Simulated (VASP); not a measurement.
# LiAl6Cu4 (a cell with a defect) in VASP: single point with PBE

Aim: the single point of LiAl6Cu4 (a cell with a defect) with PBE.

All numbers are computed with VASP 6.6.1; they aren't measurements. Logs are shortened: lines on timing, memory, paths and dates and some standing lists are left out, and cuts for length are marked.

## Step 1: The cell of the first run

The cell holds a defect, 11 atoms: a = 4.143 Å, b = 5.040 Å, c = 7.175 Å, α = 90.00°, β = 90.00°, γ = 90.00°.

## Step 2: Single point, PBE

Contents of INCAR:

```
SYSTEM = LiAl6Cu4
  PREC = Accurate
  ENCUT = 650
  EDIFF = 1E-6
  ISMEAR = 0
  SIGMA = 0.15
  LREAL = .FALSE.
  LASPH = .TRUE.
  NELM = 120
  ALGO = Normal
  ISIF = 2
  LWAVE = .FALSE.
  LCHARG = .TRUE.
  GGA = PE
  LELF = .TRUE.
  LVHAR = .TRUE.
  NBANDS = 44
  GGA_COMPAT = .FALSE.
```

Contents of KPOINTS:

```
Automatic mesh
0
G
  8 6 4
  0 0 0
```

Contents of POSCAR:

```
LiAl6Cu4
1.0
   -4.1425102960      0.0000000000      0.0000000000
    0.0000000000      0.0000000000     -5.0399463015
    0.0000000000     -7.1750383035      0.0000000000
Al Cu Li
6 4 1
Direct
    0.0000000000      0.0000000000      0.0000000000
    0.5000000000      0.0000000000      0.5000000000
    0.5000000000      0.6487887814      0.1666666667
    0.0000000000      0.6487887814      0.6666666667
    0.0000000000      0.3512112186      0.3333333333
    0.5000000000      0.3512112186      0.8333333333
    0.5000000000      0.1597863010      0.1666666667
    0.0000000000      0.1597863010      0.6666666667
    0.0000000000      0.8402136990      0.3333333333
    0.5000000000      0.8402136990      0.8333333333
    0.4166666667      0.4999776721      0.5000000000
```

Potentials or basis: VASP PAW PBE potentials, release 64 (Al, Cu, Li_sv).

Run with:

```bash
$ cat potpaw_PBE.64/Al/POTCAR potpaw_PBE.64/Cu/POTCAR potpaw_PBE.64/Li_sv/POTCAR > POTCAR
$ mpirun -np 1 vasp_std > vasp.out
```

OUTCAR:

```text
SYSTEM = LiAl6Cu4
   PREC = Accurate
   ENCUT = 650
   EDIFF = 1E-6
   ISMEAR = 0
   LREAL = .FALSE.
   LASPH = .TRUE.
   NELM = 120
   ISIF = 2
   GGA = PE

 ion  position               nearest neighbor table
   1  0.000  0.000  0.000-   8 2.52   9 2.52   7 2.52  10 2.52   7 2.52  10 2.52   4 2.98   5 2.98
                             3 2.98   6 2.98   3 2.98   6 2.98
   2  0.500  0.000  0.500-   7 2.52  10 2.52   9 2.52   8 2.52   8 2.52   9 2.52  11 2.54  11 2.54
                             3 2.98   6 2.98   4 2.98   5 2.98   5 2.98   4 2.98
   3  0.500  0.649  0.167-   7 2.46  11 2.53   7 2.58   9 2.58   9 2.58  10 2.58   5 2.82   5 2.82
                             6 2.82   2 2.98   1 2.98   1 2.98
   4  0.000  0.649  0.667-  11 2.23   8 2.46   8 2.58  10 2.58  10 2.58   9 2.58  11 2.80   6 2.82
                             6 2.82   5 2.82   1 2.98   2 2.98   2 2.98
   5  0.000  0.351  0.333-  11 2.23   9 2.46   9 2.58   7 2.58   7 2.58   8 2.58  11 2.80   3 2.82
                             3 2.82   4 2.82   1 2.98   2 2.98   2 2.98
   6  0.500  0.351  0.833-  10 2.46  11 2.53  10 2.58   8 2.58   8 2.58   7 2.58   4 2.82   4 2.82
                             3 2.82   2 2.98   1 2.98   1 2.98
   7  0.500  0.160  0.167-   3 2.46   2 2.52   1 2.52   1 2.52   3 2.58   5 2.58   5 2.58   6 2.58

   8  0.000  0.160  0.667-   4 2.46   1 2.52   2 2.52   2 2.52   4 2.58   6 2.58   6 2.58   5 2.58

   9  0.000  0.840  0.333-   5 2.46   1 2.52   2 2.52   2 2.52   5 2.58   3 2.58   3 2.58   4 2.58

  10  0.500  0.840  0.833-   6 2.46   2 2.52   1 2.52   1 2.52   6 2.58   4 2.58   4 2.58   3 2.58

  11  0.417  0.500  0.500-   5 2.23   4 2.23   6 2.53   3 2.53   2 2.54   2 2.54   5 2.80   4 2.80

  LATTYP: Found a simple orthorhombic cell.
 ALAT       =     4.1425102960
 B/A-ratio  =     1.2166406216
 C/A-ratio  =     1.7320508076

  Lattice vectors:

 A1 = (  -4.1425102960,   0.0000000000,   0.0000000000)
 A2 = (   0.0000000000,   0.0000000000,  -5.0399463015)
 A3 = (   0.0000000000,  -7.1750383035,   0.0000000000)

Analysis of symmetry for initial positions (statically):
=====================================================================
 Subroutine PRICEL returns:
 Original cell was already a primitive cell.

 Routine SETGRP: Setting up the symmetry group for a
 simple orthorhombic supercell.

 Subroutine GETGRP returns: Found  1 space group operations
 (whereof  1 operations were pure point group operations)
 out of a pool of  8 trial point group operations.

The static configuration has the point symmetry C_1 .

Analysis of symmetry for dynamics (positions and initial velocities):
=====================================================================
 Subroutine PRICEL returns:
 Original cell was already a primitive cell.

 Routine SETGRP: Setting up the symmetry group for a
 simple orthorhombic supercell.
[... 140 lines left out ...]
   IALGO  =     38    algorithm
   IMIX   =      4    mixing-type and parameters
     AMIX     =   0.40;   BMIX     =  1.00
     AMIX_MAG =   1.60;   BMIX_MAG =  1.00
  volume/ion in A,a.u.               =      13.62        91.90
  Fermi-wavevector in a.u.,A,eV,Ry     =   1.239390  2.342108 20.899745  1.536088
  Thomas-Fermi vector in A             =   2.373875
   LORBIT       =      0    0 simple, 1 ext, 2 COOP (PROOUT), +10 PAW based schemes
   GGA     = PE    functional components
   LHFCALC =     F    Hartree Fock is set to
   AEXX    =    0.0000 exact exchange contribution
   IVDW    =     0    specifies the selected vdW correction
   LEPSILON=     F    determine dielectric tensor
   LRPA    =     F    only Hartree local field effects (RPA)
 non-spin polarized calculation
 Gauss-broadening in eV      SIGMA  =   0.15
  energy-cutoff  :      650.00
  volume of cell :      149.80
 maximum number of plane-waves:      5682
 NGX is ok and might be reduce to    36
   NGX = 17   NGY = 21   NGZ = 29

 number of electron      65.0000003 magnetization

 Free energy of the ion-electron system (eV)
  ---------------------------------------------------
  ext. energy  EPLUGINS =         0.00000000
  ---------------------------------------------------
  free energy    TOTEN  =       -40.32573606 eV

  energy without entropy =      -40.29154809  energy(sigma->0) =      -40.30864208

 E-fermi :   8.5246     XC(G=0): -11.0215

 val. band max:        8.5195578018   @ k =   0.2500   0.0000   0.0000
 cond. band min:       8.5295559673   @ k =   0.3750   0.0000   0.0000
 fundamental gap:      0.0099981654
 Fermi energy:         8.5245772461

 k-point     1 :       0.0000    0.0000    0.0000
  band No.  band energies     occupation
      1     -37.9419      2.00000
      2      -2.6547      2.00000
      3      -0.2371      2.00000
      4       0.4256      2.00000
      5       2.0270      2.00000
      6       2.4646      2.00000
[... 1117 lines left out ...]
     43      13.9731      0.00000
     44      14.0242      0.00000

 [... further k-points ...]

------------------------ aborting loop because EDIFF is reached ----------------------------------------

  FORCE on cell =-STRESS in cart. coord.  units (eV):
  Direction    XX          YY          ZZ          XY          YZ          ZX
  --------------------------------------------------------------------------------------
  -------------------------------------------------------------------------------------
  Total        5.8627427      4.9656543      6.2275618      0.0004089      0.5500721      0.0000236
  in kB       62.7043524     53.1096368     66.6062368      0.0043738      5.8832390      0.0002525
  external PRESSURE =      60.8067420 kB  Pullay stress =       0.0000000 kB

 VOLUME and BASIS-vectors are now :
 -----------------------------------------------------------------------------
  energy-cutoff  :      650.00
  volume of cell :      149.80
      direct lattice vectors                 reciprocal lattice vectors
    -4.142510296  0.000000000  0.000000000    -0.241399521  0.000000000  0.000000000
     0.000000000  0.000000000 -5.039946301     0.000000000  0.000000000 -0.198414812
     0.000000000 -7.175038304  0.000000000     0.000000000 -0.139372078  0.000000000

 POSITION                                       TOTAL-FORCE (eV/Angst)
 -----------------------------------------------------------------------------------
      0.00000      0.00000      0.00000        -0.008640     -0.000011      0.000010
     -2.07126     -3.58752      0.00000        -0.080033      0.000031      0.000483
     -2.07126     -1.19584     -3.26986        -0.030254      0.638449     -0.203708
      0.00000     -4.78336     -3.26986         1.134789     -0.999644     -0.641689
      0.00000     -2.39168     -1.77009         1.135108      0.999928      0.641736
     -2.07126     -5.97920     -1.77009        -0.030257     -0.638592      0.203728
     -2.07126     -1.19584     -0.80531        -0.029258     -0.056020     -0.180813
      0.00000     -4.78336     -0.80531        -0.006056      0.014322     -0.185772
      0.00000     -2.39168     -4.23463        -0.006103     -0.014306      0.185791
     -2.07126     -5.97920     -4.23463        -0.029277      0.055937      0.180863
     -1.72605     -3.58752     -2.51986        -2.050019     -0.000095     -0.000630
 -----------------------------------------------------------------------------------
    total drift:                               -0.000055     -0.000074     -0.000052

  FREE ENERGIE OF THE ION-ELECTRON SYSTEM (eV)
  ---------------------------------------------------
  free  energy   TOTEN  =       -40.3257360564 eV

  energy  without entropy=      -40.2915480946  energy(sigma->0) =      -40.30864208
```

It took 16 min on 1 thread of Intel Xeon 8259CL, shared host; peak memory 0.79 GiB.

What came out:

- Free energy: -40.3257 eV
- Pressure: 6.1 GPa
- Largest force: 2.050 eV/Å
- Band gap on the k mesh: zero (an odd number of electrons rules out a gap without spin polarisation)

Forces in eV/Å, atoms in the order of the input:
```
Al  -0.009  0.000  0.000
Al  -0.080  0.000  0.000
Al  -0.030  0.638 -0.204
Al   1.135 -1.000 -0.642
Al   1.135  1.000  0.642
Al  -0.030 -0.639  0.204
Cu  -0.029 -0.056 -0.181
Cu  -0.006  0.014 -0.186
Cu  -0.006 -0.014  0.186
Cu  -0.029  0.056  0.181
Li  -2.050  0.000 -0.001
```
